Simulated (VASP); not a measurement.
# Cd3Ga (I4/mmm) in VASP: a series of runs

Cd3Ga is run at these levels: r2SCAN; tasks: single point.

Program: VASP 6.6.1. These are calculated values, not measurements. Logs are shortened: lines on timing, memory, paths and dates and some standing lists are left out, and cuts for length are marked.

### Step 1. The cell of the first run

Symmetry: I4/mmm, No. 139, tetragonal system. The conventional cell has a = 4.382 Å, b = 4.382 Å, c = 8.760 Å, α = 90.00°, β = 90.00°, γ = 90.00°. Within 4.1 Å of Cd (site symmetry -4m2) lie 8 Cd at 3.10 Å and 4 Ga at 3.10 Å. Cd (site symmetry 4/mmm) has 8 Cd at 3.10 Å and 4 Ga at 3.10 Å within 4.1 Å. Within 4.1 Å of Ga (site symmetry 4/mmm) lie 12 Cd at 3.10 Å.

### Step 2. Single point, r2SCAN

POSCAR reads:

```
Cd3Ga
1.0
   -2.1908630000      2.1908630000      4.3802000000
    2.1908630000     -2.1908630000      4.3802000000
    2.1908630000      2.1908630000     -4.3802000000
Cd Ga
3 1
Direct
    0.7500000000      0.2500000000      0.5000000000
    0.2500000000      0.7500000000      0.5000000000
    0.5000000000      0.5000000000      0.0000000000
    0.0000000000      0.0000000000      0.0000000000
```

INCAR.step1 reads:

```
PREC = Accurate ; ENCUT = 520
ISMEAR = 1 ; SIGMA = 0.1
LREAL = False ; LASPH = True
NELM = 80 ; NBANDS = 32
GGA = PE ; ALGO = Normal
EDIFF = 1E-4 ; LWAVE = True
LCHARG = False
```

INCAR.step2 reads:

```
PREC = Accurate ; ENCUT = 520
EDIFF = 1E-6 ; ISMEAR = 1
SIGMA = 0.1 ; LREAL = False
LASPH = True ; NELM = 80
ALGO = Normal ; ISIF = 2
LWAVE = False ; LCHARG = True
METAGGA = R2SCAN ; LMIXTAU = True
LELF = True ; LVHAR = True
NBANDS = 32 ; ISTART = 1
```

KPOINTS reads:

```
Automatic mesh
0
Gamma
  7 7 7
```

Potentials or basis: VASP PAW PBE potentials, release 64 (Cd, Ga_d).

Run with:

```
$ cat potpaw_PBE.64/Cd/POTCAR potpaw_PBE.64/Ga_d/POTCAR > POTCAR
$ cp INCAR.step1 INCAR
$ mpirun -np 1 vasp_std > vasp.out
$ cp INCAR.step2 INCAR
$ mpirun -np 1 vasp_std > vasp.out
```

OUTCAR:

```text
PREC = Accurate
   ENCUT = 520
   EDIFF = 1E-6
   ISMEAR = 1
   LREAL = False
   LASPH = True
   NELM = 80
   ISIF = 2
   METAGGA = R2SCAN
   ISTART = 1

 ion  position               nearest neighbor table
   1  0.750  0.250  0.500-   3 3.10   4 3.10   3 3.10   4 3.10   3 3.10   4 3.10   3 3.10   4 3.10
                             2 3.10   2 3.10   2 3.10   2 3.10
   2  0.250  0.750  0.500-   4 3.10   3 3.10   3 3.10   4 3.10   3 3.10   4 3.10   4 3.10   3 3.10
                             1 3.10   1 3.10   1 3.10   1 3.10
   3  0.500  0.500  0.000-   2 3.10   1 3.10   1 3.10   2 3.10   1 3.10   2 3.10   2 3.10   1 3.10
                             4 3.10   4 3.10   4 3.10   4 3.10
   4  0.000  0.000  0.000-   1 3.10   2 3.10   1 3.10   2 3.10   1 3.10   2 3.10   1 3.10   2 3.10
                             3 3.10   3 3.10   3 3.10   3 3.10

  LATTYP: Found a body centered tetragonal cell.
 ALAT       =     4.3817260000
 C/A-ratio  =     1.9993034708

  Lattice vectors:

 A1 = (  -2.1908630000,   2.1908630000,   4.3802000000)
 A2 = (   2.1908630000,  -2.1908630000,   4.3802000000)
 A3 = (   2.1908630000,   2.1908630000,  -4.3802000000)

Analysis of symmetry for initial positions (statically):
=====================================================================
 Subroutine PRICEL returns:
 Original cell was already a primitive cell.

 Routine SETGRP: Setting up the symmetry group for a
 body centered tetragonal supercell.

 Subroutine GETGRP returns: Found 16 space group operations
 (whereof 16 operations were pure point group operations)
 out of a pool of 16 trial point group operations.

The static configuration has the point symmetry D_4h.

Analysis of symmetry for dynamics (positions and initial velocities):
=====================================================================
 Subroutine PRICEL returns:
 Original cell was already a primitive cell.

 Routine SETGRP: Setting up the symmetry group for a
 body centered tetragonal supercell.

 Subroutine GETGRP returns: Found 16 space group operations
 (whereof 16 operations were pure point group operations)
 out of a pool of 16 trial point group operations.

The dynamic configuration has the point symmetry D_4h.

 Subroutine INISYM returns: Found 16 space group operations
 (whereof 16 operations are pure point group operations),
 and found     1 'primitive' translations

----------------------------------------------------------------------------------------

                                     Primitive cell
[... 89 lines left out ...]
   ISPIN  =      1    spin polarized calculation?
   LNONCOLLINEAR =      F non collinear calculations
   LSORBIT =      F    spin-orbit coupling
   LASPH  =      T    aspherical Exc in radial PAW
   ENCUT  =  520.0 eV  38.22 Ry    6.18 a.u.   9.98  9.98  9.98*2*pi/ulx,y,z
   NELM   =     80;   NELMIN=  2; NELMDL=  0     # of ELM steps
   EDIFF  = 0.1E-05   stopping-criterion for ELM
   LREAL  =      F    real-space projection
[... 7 lines left out ...]
   TEBEG  =    0.0;   TEEND  =   0.0 temperature during run
   PSTRESS=    0.0 pullay stress
   NELECT =      49.0000    total number of electrons
   NUPDOWN=      -1.0000    fix difference up-down
   EMIN   =  10.00;   EMAX   =-10.00  energy-range for DOS
   EFERMI =   0.00;   METHOD = LEGACY
   ISMEAR =     1;   SIGMA  =   0.10  broadening in eV -4-tet -1-fermi 0-gaus
   EFERMI_NEDOS =   21; number of points for ismear=-14 and -15
   IALGO  =     38    algorithm
   IMIX   =      4    mixing-type and parameters
     AMIX     =   0.40;   BMIX     =  1.00
     AMIX_MAG =   1.60;   BMIX_MAG =  1.00
  volume/ion in A,a.u.               =      21.02       141.88
  Fermi-wavevector in a.u.,A,eV,Ry     =   1.367347  2.583911 25.437966  1.869638
  Thomas-Fermi vector in A             =   2.493408
   LORBIT       =      0    0 simple, 1 ext, 2 COOP (PROOUT), +10 PAW based schemes
   METAGGA = R2SCAN    functional components
   LHFCALC =     F    Hartree Fock is set to
   AEXX    =    0.0000 exact exchange contribution
   IVDW    =     0    specifies the selected vdW correction
   LEPSILON=     F    determine dielectric tensor
   LRPA    =     F    only Hartree local field effects (RPA)
 non-spin polarized calculation
 Methfessel and Paxton  Order N= 1 SIGMA  =   0.10
  energy-cutoff  :      520.00
  volume of cell :       84.10
 maximum number of plane-waves:      2296
   NGX = 19   NGY = 19   NGZ = 19

 number of electron      48.9999987 magnetization

 Free energy of the ion-electron system (eV)
  ---------------------------------------------------
  ext. energy  EPLUGINS =         0.00000000
  ---------------------------------------------------
  free energy    TOTEN  =       -71.42781833 eV

  energy without entropy =      -71.42873274  energy(sigma->0) =      -71.42812313

 E-fermi :   3.4095     XC(G=0): -11.8727

 val. band max:        3.3907257893   @ k =   0.1429  -0.0000   0.0000
 cond. band min:       3.4721912542   @ k =  -0.2857   0.2857   0.0000
 fundamental gap:      0.0814654649
 Fermi energy:         3.4095372804

 k-point     1 :       0.0000    0.0000    0.0000
  band No.  band energies     occupation
      1     -11.9390      2.00000
      2     -11.9372      2.00000
      3     -11.9372      2.00000
      4     -11.9368      2.00000
      5     -11.9364      2.00000
      6      -6.6652      2.00000
[... 829 lines left out ...]
     31      10.3738      0.00000
     32      12.8773      0.00000

 [... further k-points ...]

------------------------ aborting loop because EDIFF is reached ----------------------------------------

  FORCE on cell =-STRESS in cart. coord.  units (eV):
  Direction    XX          YY          ZZ          XY          YZ          ZX
  --------------------------------------------------------------------------------------
  -------------------------------------------------------------------------------------
  Total       -0.2615862     -0.2615862      0.3683756      0.0000000      0.0000000     -0.0000000
  in kB       -4.9835748     -4.9835748      7.0180602      0.0000000      0.0000000     -0.0000000
  external PRESSURE =      -0.9830298 kB  Pullay stress =       0.0000000 kB

 VOLUME and BASIS-vectors are now :
 -----------------------------------------------------------------------------
  energy-cutoff  :      520.00
  volume of cell :       84.10
      direct lattice vectors                 reciprocal lattice vectors
    -2.190863000  2.190863000  4.380200000     0.000000000  0.228220569  0.114150039
     2.190863000 -2.190863000  4.380200000     0.228220569  0.000000000  0.114150039
     2.190863000  2.190863000 -4.380200000     0.228220569  0.228220569  0.000000000

 POSITION                                       TOTAL-FORCE (eV/Angst)
 -----------------------------------------------------------------------------------
      0.00000      2.19086      2.19010         0.000000     -0.000000      0.000000
      2.19086      0.00000      2.19010        -0.000000     -0.000000     -0.000000
      0.00000      0.00000      4.38020        -0.000000      0.000000     -0.000000
      0.00000      0.00000      0.00000        -0.000000      0.000000     -0.000000
 -----------------------------------------------------------------------------------
    total drift:                               -0.000000     -0.000000      0.000000

  FREE ENERGIE OF THE ION-ELECTRON SYSTEM (eV)
  ---------------------------------------------------
  free  energy   TOTEN  =       -71.4278183275 eV

  energy  without entropy=      -71.4287327379  energy(sigma->0) =      -71.42812313
```

OUTCAR.step1:

```text
PREC = Accurate
   ENCUT = 520
   ISMEAR = 1
   LREAL = False
   LASPH = True
[... 1072 lines left out ...]
      0.00000      2.19086      2.19010        -0.000000      0.000000      0.000000
      2.19086      0.00000      2.19010         0.000000     -0.000000     -0.000000
      0.00000      0.00000      4.38020        -0.000000      0.000000      0.000000
      0.00000      0.00000      0.00000        -0.000000      0.000000      0.000000
 -----------------------------------------------------------------------------------
    total drift:                               -0.000000     -0.000000      0.000000

  FREE ENERGIE OF THE ION-ELECTRON SYSTEM (eV)
  ---------------------------------------------------
  free  energy   TOTEN  =        -4.9595553608 eV

  energy  without entropy=       -4.9590082677  energy(sigma->0) =       -4.95937300
```

OSZICAR.step1:

```text
N       E                     dE             d eps       ncg     rms          rms(c)
DAV:   1     0.427015021971E+03    0.42702E+03   -0.24381E+04  2856   0.205E+03
DAV:   2     0.250585839559E+02   -0.40196E+03   -0.38036E+03  2600   0.524E+02
DAV:   3    -0.476558676076E+01   -0.29824E+02   -0.29508E+02  2976   0.129E+02
DAV:   4    -0.529739231273E+01   -0.53181E+00   -0.53168E+00  2776   0.170E+01
DAV:   5    -0.530269874282E+01   -0.53064E-02   -0.53063E-02  2992   0.168E+00    0.582E+00
DAV:   6    -0.497861752455E+01    0.32408E+00   -0.74172E-01  2904   0.816E+00    0.505E+00
DAV:   7    -0.496069100643E+01    0.17927E-01   -0.12084E-01  2800   0.218E+00    0.264E+00
DAV:   8    -0.495972093461E+01    0.97007E-03   -0.17285E-02  2872   0.147E+00    0.166E-01
DAV:   9    -0.495955348904E+01    0.16745E-03   -0.24080E-03  3032   0.540E-01    0.579E-02
DAV:  10    -0.495955536083E+01   -0.18718E-05   -0.19341E-04  2136   0.139E-01
   1 F= -.49595554E+01 E0= -.49593730E+01  d E =-.547093E-03
```

Wall time 3.2 min (1 thread of Intel Xeon 6975P-C (Granite Rapids), shared host); peak memory 0.31 GiB.

Results:

```yaml
Free_energy: -71.4278 eV
Pressure: -0.1 GPa
Band_gap_on_the_k_mesh: zero (an odd number of electrons rules out a gap without spin polarisation)
```

Stress tensor (GPa, compression positive):
```
-0.50  0.00  0.00
 0.00 -0.50  0.00
 0.00  0.00  0.70
```

Levels at points of the mesh, in eV from the Fermi level:
| k point | band 22 | band 23 | band 24 | band 25 | band 26 | band 27 |
| --- | --- | --- | --- | --- | --- | --- |
| (0.00, 0.00, 0.00) | -1.46 | -0.86 | 1.03 | 1.03 | 1.71 | 1.87 |

Caveat: the PAW data sets were made with another functional, which shifts forces and pressure a little.

### Step 3. Single point, r2SCAN

POSCAR is that of step 2.

INCAR.step1 reads:

```
SYSTEM = Cd3Ga
  ALGO = Normal
  EDIFF = 1E-4
  ENCUT = 520
  GGA = PE
  ISMEAR = 1
  LASPH = .TRUE.
  LCHARG = .FALSE.
  LREAL = .FALSE.
  LWAVE = .TRUE.
  NBANDS = 32
  NELM = 80
  PREC = Accurate
  SIGMA = 0.1
```

INCAR.step2 reads:

```
SYSTEM = Cd3Ga
  ALGO = Normal
  EDIFF = 1E-6
  ENCUT = 520
  ISIF = 2
  ISMEAR = 1
  ISTART = 1
  LASPH = .TRUE.
  LCHARG = .FALSE.
  LMIXTAU = .TRUE.
  LREAL = .FALSE.
  LWAVE = .FALSE.
  METAGGA = R2SCAN
  NBANDS = 32
  NELM = 80
  PREC = Accurate
  SIGMA = 0.1
```

KPOINTS reads:

```
k-points
0
G
  6 6 7
  0 0 0
```

Potentials or basis: VASP PAW PBE potentials, release 64 (Cd, Ga_d).

Run with:

```
$ cat potpaw_PBE.64/Cd/POTCAR potpaw_PBE.64/Ga_d/POTCAR > POTCAR
$ cp INCAR.step1 INCAR
$ mpirun -np 1 vasp_std > vasp.out
$ cp INCAR.step2 INCAR
$ mpirun -np 1 vasp_std > vasp.out
```

OUTCAR:

```text
SYSTEM = Cd3Ga
   EDIFF = 1E-6
   ENCUT = 520
   ISIF = 2
   ISMEAR = 1
   ISTART = 1
   LASPH = .TRUE.
   LREAL = .FALSE.
   METAGGA = R2SCAN
   NELM = 80
   PREC = Accurate

 ion  position               nearest neighbor table
   1  0.750  0.250  0.500-   3 3.10   4 3.10   3 3.10   4 3.10   3 3.10   4 3.10   3 3.10   4 3.10
                             2 3.10   2 3.10   2 3.10   2 3.10
   2  0.250  0.750  0.500-   4 3.10   3 3.10   3 3.10   4 3.10   3 3.10   4 3.10   4 3.10   3 3.10
[... 1068 lines left out ...]
  Direction    XX          YY          ZZ          XY          YZ          ZX
  --------------------------------------------------------------------------------------
  -------------------------------------------------------------------------------------
  Total       -0.2034402     -0.2034402      0.2553854      0.0000000      0.0000000      0.0000000
  in kB       -3.8758151     -3.8758151      4.8654413      0.0000000      0.0000000      0.0000000
  external PRESSURE =      -0.9620630 kB  Pullay stress =       0.0000000 kB

 VOLUME and BASIS-vectors are now :
 -----------------------------------------------------------------------------
  energy-cutoff  :      520.00
  volume of cell :       84.10
      direct lattice vectors                 reciprocal lattice vectors
    -2.190863000  2.190863000  4.380200000     0.000000000  0.228220569  0.114150039
     2.190863000 -2.190863000  4.380200000     0.228220569  0.000000000  0.114150039
     2.190863000  2.190863000 -4.380200000     0.228220569  0.228220569  0.000000000

 POSITION                                       TOTAL-FORCE (eV/Angst)
 -----------------------------------------------------------------------------------
      0.00000      2.19086      2.19010        -0.000000      0.000000     -0.000000
      2.19086      0.00000      2.19010         0.000000     -0.000000      0.000000
      0.00000      0.00000      4.38020        -0.000000     -0.000000     -0.000000
      0.00000      0.00000      0.00000        -0.000000     -0.000000     -0.000000
 -----------------------------------------------------------------------------------
    total drift:                               -0.000000     -0.000000      0.000000

  FREE ENERGIE OF THE ION-ELECTRON SYSTEM (eV)
  ---------------------------------------------------
  free  energy   TOTEN  =       -71.4266239520 eV

  energy  without entropy=      -71.4271413303  energy(sigma->0) =      -71.42679641
```

OUTCAR.step1:

```text
SYSTEM = Cd3Ga
   EDIFF = 1E-4
   ENCUT = 520
   GGA = PE
   ISMEAR = 1
[... 1095 lines left out ...]
      0.00000      2.19086      2.19010         0.000000      0.000000      0.000000
      2.19086      0.00000      2.19010        -0.000000      0.000000     -0.000000
      0.00000      0.00000      4.38020        -0.000000     -0.000000     -0.000000
      0.00000      0.00000      0.00000        -0.000000     -0.000000     -0.000000
 -----------------------------------------------------------------------------------
    total drift:                               -0.000000     -0.000000      0.000000

  FREE ENERGIE OF THE ION-ELECTRON SYSTEM (eV)
  ---------------------------------------------------
  free  energy   TOTEN  =        -4.9608209943 eV

  energy  without entropy=       -4.9605897968  energy(sigma->0) =       -4.96074393
```

OSZICAR.step1:

```text
N       E                     dE             d eps       ncg     rms          rms(c)
DAV:   1     0.426522799341E+03    0.42652E+03   -0.24646E+04  5424   0.205E+03
DAV:   2     0.244230533351E+02   -0.40210E+03   -0.38018E+03  4968   0.524E+02
DAV:   3    -0.477512180160E+01   -0.29198E+02   -0.28920E+02  5616   0.128E+02
DAV:   4    -0.529131848679E+01   -0.51620E+00   -0.51608E+00  5184   0.168E+01
DAV:   5    -0.529675345522E+01   -0.54350E-02   -0.54347E-02  5800   0.169E+00    0.582E+00
DAV:   6    -0.497889844810E+01    0.31786E+00   -0.72812E-01  5472   0.811E+00    0.506E+00
DAV:   7    -0.496196825452E+01    0.16930E-01   -0.11622E-01  5632   0.215E+00    0.264E+00
DAV:   8    -0.496097797400E+01    0.99028E-03   -0.16319E-02  5408   0.144E+00    0.160E-01
DAV:   9    -0.496082257015E+01    0.15540E-03   -0.23870E-03  5864   0.539E-01    0.549E-02
DAV:  10    -0.496082099426E+01    0.15759E-05   -0.19756E-04  3952   0.140E-01
   1 F= -.49608210E+01 E0= -.49607439E+01  d E =-.231197E-03
```

Wall time 5.2 min (1 thread of Intel Xeon 6975P-C (Granite Rapids), shared host); peak memory 0.37 GiB.

What came out:

* Free energy: -71.4266 eV
* Pressure: -0.1 GPa
* Band gap on the k mesh: zero (an odd number of electrons rules out a gap without spin polarisation)

Levels at points of the mesh, in eV from the Fermi level:
| k point | band 20 | band 21 | band 22 | band 23 | band 24 | band 25 | band 26 | band 27 | band 28 | band 29 |
| --- | --- | --- | --- | --- | --- | --- | --- | --- | --- | --- |
| (0.00, 0.00, 0.00) | -8.82 | -8.57 | -1.44 | -0.84 | 1.05 | 1.05 | 1.74 | 1.90 | 1.90 | 2.70 |
| (0.50, 0.00, 0.00) | -8.74 | -7.25 | -6.26 | -2.39 | -1.72 | 1.70 | 2.27 | 2.55 | 3.33 | 5.73 |
| (0.50, 0.50, 0.00) | -8.72 | -5.62 | -4.45 | -2.99 | -2.76 | -2.62 | -1.51 | 3.79 | 4.14 | 4.36 |

Caveat: the PAW data sets were made with another functional, which shifts forces and pressure a little.

The gap in the log of VASP goes by the Fermi energy; the results here count the filled bands.